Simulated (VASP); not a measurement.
# SrH12Br2O6 (P321) in VASP: further runs, part 2 of 2

VASP 6.6.1. Earlier steps stand in the parts before.

## Step 3: Electric field gradients, PBE

This run uses another cell than the first one, of 11.54 Å³/atom.

The input, INCAR:

```
ALGO = Normal
EDIFF = 1E-8
ENCUT = 520
GGA = PE
ISIF = 2
ISMEAR = 0
LASPH = T
LCHARG = F
LEFG = T
LREAL = Auto
LWAVE = F
NBANDS = 52
NELM = 60
PREC = Accurate
SIGMA = 0.01
```

The input, KPOINTS:

```
k-points
0
Gamma
  3 3 5
```

The input, POSCAR:

```
SrH12Br2O6
1.0
    8.2040000000      0.0000000000      0.0000000000
   -4.1020000000      7.1048724126      0.0000000000
    0.0000000000      0.0000000000      4.1590000000
Sr Br O H
1 2 6 12
Direct
    0.0000000000      0.0000000000      0.0000000000
    0.6666666667      0.3333333333      0.4405000000
    0.3333333333      0.6666666667      0.5595000000
    0.6888000000      0.6888000000      0.0000000000
    0.0000000000      0.3112000000      0.0000000000
    0.3112000000      0.0000000000      0.0000000000
    0.2126000000      0.2126000000      0.5000000000
    0.0000000000      0.7874000000      0.5000000000
    0.7874000000      0.0000000000      0.5000000000
    0.6587659985      0.8912240291      0.4821371866
    0.1087759709      0.7675419694      0.4821371866
    0.2324580306      0.3412340015      0.4821371866
    0.8912240291      0.6587659985      0.5178628134
    0.7675419694      0.1087759709      0.5178628134
    0.3412340015      0.2324580306      0.5178628134
    0.9056561377      0.3361857475      0.0980368236
    0.6638142525      0.5694703902      0.0980368236
    0.4305296098      0.0943438623      0.0980368236
    0.3361857475      0.9056561377      0.9019631764
    0.5694703902      0.6638142525      0.9019631764
    0.0943438623      0.4305296098      0.9019631764
```

Potentials or basis: VASP PAW PBE potentials, release 64 (Sr_sv, Br, O, H).

The run is started by

```bash
$ cat potpaw_PBE.64/Sr_sv/POTCAR potpaw_PBE.64/Br/POTCAR potpaw_PBE.64/O/POTCAR potpaw_PBE.64/H/POTCAR > POTCAR
$ mpirun -np 1 vasp_std > vasp.out
```

OUTCAR:

```text
EDIFF = 1E-8
   ENCUT = 520
   GGA = PE
   ISIF = 2
   ISMEAR = 0
   LASPH = T
   LREAL = Auto
   NELM = 60
   PREC = Accurate

 ion  position               nearest neighbor table
   1  0.000  0.000  0.000-   4 2.55   5 2.55   6 2.55   7 2.71   8 2.71   7 2.71   8 2.71   9 2.71
                             9 2.71
   2  0.667  0.333  0.441-
   3  0.333  0.667  0.559-
   4  0.689  0.689  0.000-  17 0.98  20 0.98   1 2.55
   5  0.000  0.311  0.000-  21 0.98  16 0.98   1 2.55
   6  0.311  0.000  0.000-  18 0.98  19 0.98   1 2.55
   7  0.213  0.213  0.500-  12 0.99  15 0.99   1 2.71   1 2.71
   8  0.000  0.787  0.500-  13 0.99  11 0.99   1 2.71   1 2.71
   9  0.787  0.000  0.500-  10 0.99  14 0.99   1 2.71   1 2.71
  10  0.659  0.891  0.482-   9 0.99
  11  0.109  0.768  0.482-   8 0.99
  12  0.232  0.341  0.482-   7 0.99
  13  0.891  0.659  0.518-   8 0.99
  14  0.768  0.109  0.518-   9 0.99
  15  0.341  0.232  0.518-   7 0.99
  16  0.906  0.336  0.098-   5 0.98
  17  0.664  0.569  0.098-   4 0.98
  18  0.431  0.094  0.098-   6 0.98
  19  0.336  0.906  0.902-   6 0.98
  20  0.569  0.664  0.902-   4 0.98
  21  0.094  0.431  0.902-   5 0.98

  LATTYP: Found a hexagonal cell.
 ALAT       =     8.2040000000
 C/A-ratio  =     0.5069478303

  Lattice vectors:

 A1 = (   8.2040000000,   0.0000000000,   0.0000000000)
 A2 = (  -4.1020000000,   7.1048724126,   0.0000000000)
 A3 = (   0.0000000000,   0.0000000000,   4.1590000000)

Analysis of symmetry for initial positions (statically):
=====================================================================
 Subroutine PRICEL returns:
 Original cell was already a primitive cell.

 Routine SETGRP: Setting up the symmetry group for a
 hexagonal supercell.

 Subroutine GETGRP returns: Found  6 space group operations
[... 771 lines left out ...]
  energy-cutoff  :      520.00
  volume of cell :      242.42
      direct lattice vectors                 reciprocal lattice vectors
     8.204000000  0.000000000  0.000000000     0.121891760  0.070374241  0.000000000
    -4.102000000  7.104872413  0.000000000     0.000000000  0.140748481  0.000000000
     0.000000000  0.000000000  4.159000000     0.000000000  0.000000000  0.240442414

 POSITION                                       TOTAL-FORCE (eV/Angst)
 -----------------------------------------------------------------------------------
      0.00000      0.00000      0.00000         0.000000      0.000000     -0.000000
      4.10200      2.36829      1.83204         0.000000      0.000000     -0.115840
     -0.00000      4.73658      2.32696         0.000000     -0.000000      0.115840
      2.82546      4.89384      0.00000        -0.040606     -0.070331     -0.000000
     -1.27654      2.21104      0.00000        -0.040606      0.070331     -0.000000
      2.55308      0.00000      0.00000         0.081212      0.000000     -0.000000
[... 13 lines left out ...]
      1.94897      4.71632      3.75126        -0.080610      0.014794     -0.045758
     -0.99204      3.05886      3.75126         0.053117      0.062413     -0.045758
 -----------------------------------------------------------------------------------
    total drift:                                0.000000      0.000001     -0.000000

  FREE ENERGIE OF THE ION-ELECTRON SYSTEM (eV)
  ---------------------------------------------------
  free  energy   TOTEN  =      -100.4607346684 eV

  energy  without entropy=     -100.4607346684  energy(sigma->0) =     -100.46073467

 Electric field gradients (V/A^2)
---------------------------------------------------------------------
 ion       V_xx      V_yy      V_zz      V_xy      V_xz      V_yz
---------------------------------------------------------------------
   1      -2.487    -2.488     4.975    -0.001     0.000    -0.000
   2      32.241    32.241   -64.482    -0.000    -0.000    -0.000
   3      32.241    32.241   -64.482    -0.000     0.000     0.000
   4      45.725    29.258   -74.983   -14.262   106.825   -61.676
   5      45.726    29.258   -74.984    14.265  -106.825   -61.675
   6      21.021    53.962   -74.984     0.002    -0.000   123.351
[... 13 lines left out ...]
  20      25.022   -14.741   -10.281     8.383    21.681     2.490
  21     -12.061    22.342   -10.281    13.025    -8.684   -20.020
---------------------------------------------------------------------

 Electric field gradients after diagonalization (V/A^2)
 (convention: |V_zz| > |V_xx| > |V_yy|)
----------------------------------------------------------------------
 ion       V_xx      V_yy      V_zz     asymmetry (V_yy - V_xx)/ V_zz
----------------------------------------------------------------------
   1      -2.488    -2.487     4.975       0.000
   2      32.241    32.241   -64.482       0.000
   3      32.241    32.241   -64.482       0.000
   4     128.672    21.024  -149.695       0.719
   5     128.673    21.021  -149.695       0.719
   6     128.673    21.021  -149.695       0.719
[... 13 lines left out ...]
  20     -20.960   -15.819    36.778       0.140
  21     -20.960   -15.818    36.777       0.140
----------------------------------------------------------------------

           NMR quadrupolar parameters

 Cq : quadrupolar parameter    Cq=e*Q*V_zz/h
 eta: asymmetry parameters     (V_yy - V_xx)/ V_zz
 Q  : nuclear electric quadrupole moment in mb (millibarn)
----------------------------------------------------------------------
 ion       Cq(MHz)       eta       Q (mb)
----------------------------------------------------------------------
   1       0.012       0.000       1.000
   2      -0.156       0.000       1.000
   3      -0.156       0.000       1.000
   4      -0.362       0.719       1.000
   5      -0.362       0.719       1.000
   6      -0.362       0.719       1.000
[... 13 lines left out ...]
  20       0.089       0.140       1.000
  21       0.089       0.140       1.000
----------------------------------------------------------------------
```

stdout:

```text
POSCAR found type information on POSCAR SrBrO H
 POSCAR found :  4 types and      21 ions
 scaLAPACK will be used
 LDA part: xc-table for (Slater+PW92), standard interpolation
 POSCAR, INCAR and KPOINTS ok, starting setup
 FFT: planning ... GRIDC
 FFT: planning ... GRID_SOFT
 FFT: planning ... GRID
 WAVECAR not read
 entering main loop
ion   1

ion   2

ion   3

ion   4
     0.0000293     4.1131658    16.2859621    16.9596184   -28.2081139    -2.3747374
     0.0000403     4.1131657    16.2859620    16.9596182   -28.2081137    -2.3747373
     0.0000555     4.1131657    16.2859618    16.9596180   -28.2081133    -2.3747373
     0.0000765     4.1131656    16.2859614    16.9596175   -28.2081125    -2.3747372
[... 115 lines left out ...]
     0.0000116    -2.7805608     1.8290609    -2.0028671    -6.6302523     7.6398205
     0.0000158    -2.7805608     1.8290609    -2.0028671    -6.6302523     7.6398205
     0.0000215    -2.7805608     1.8290609    -2.0028671    -6.6302523     7.6398205
     0.0000293    -2.7805608     1.8290609    -2.0028671    -6.6302523     7.6398205

ion  17
     0.0000116
```

It took 3.2 min on 1 thread of Intel Xeon Platinum 8488C (Sapphire Rapids), shared host; peak memory 0.39 GiB.

Results:

| Quantity | Value |
| --- | --- |
| Free energy | -100.4607 eV |
| Pressure | 0.9 GPa |
| Largest force | 0.116 eV/Å |
| Band gap on the k mesh | 4.15 eV |
| Largest electric field gradient by atom | Sr +5.0; Br -64.5; O -149.7, -133.9 (each value once); H +35.5, +36.8 (each value once) V/Å² |

Forces in eV/Å, atoms in the order of the input:
```
Sr   0.000  0.000  0.000
Br   0.000  0.000 -0.116
Br   0.000  0.000  0.116
O   -0.041 -0.070  0.000
O   -0.041  0.070  0.000
O    0.081  0.000  0.000
O    0.034  0.059  0.000
O    0.034 -0.059  0.000
O   -0.068  0.000  0.000
H   -0.030 -0.087 -0.008
H    0.090  0.018 -0.008
H   -0.061  0.069 -0.008
H   -0.061 -0.069  0.008
H   -0.030  0.087  0.008
H    0.090 -0.018  0.008
H   -0.081 -0.015  0.046
H    0.053 -0.062  0.046
H    0.027  0.077  0.046
H    0.027 -0.077 -0.046
H   -0.081  0.015 -0.046
H    0.053  0.062 -0.046
```

Levels at points of the mesh, in eV from the valence-band top:
| k point | band 34 | band 35 | band 36 | band 37 | band 38 | band 39 |
| --- | --- | --- | --- | --- | --- | --- |
| (0.00, 0.00, 0.00) | -0.64 | -0.11 | 0.00 | 4.15 | 6.64 | 6.64 |

Electric field gradients, principal values (V/Å²):
```csv
atom,least,middle,greatest (by size)
1 Sr,-2.487,-2.488,4.975
2 Br,32.241,32.241,-64.482
3 Br,32.241,32.241,-64.482
4 O,21.024,128.672,-149.695
5 O,21.021,128.673,-149.695
6 O,21.021,128.673,-149.695
7 O,14.682,119.172,-133.854
8 O,14.680,119.174,-133.854
9 O,14.680,119.174,-133.854
10 H,-15.794,-19.685,35.479
11 H,-15.797,-19.684,35.481
12 H,-15.794,-19.685,35.480
13 H,-15.794,-19.685,35.479
14 H,-15.797,-19.684,35.481
15 H,-15.794,-19.685,35.480
16 H,-15.819,-20.960,36.779
17 H,-15.819,-20.960,36.778
18 H,-15.818,-20.960,36.777
19 H,-15.819,-20.960,36.779
20 H,-15.819,-20.960,36.778
21 H,-15.818,-20.960,36.777
```

Caveat: without QUAD_EFG the Cq values of the log hold for a quadrupole moment of 1 mb, not for the nuclei.
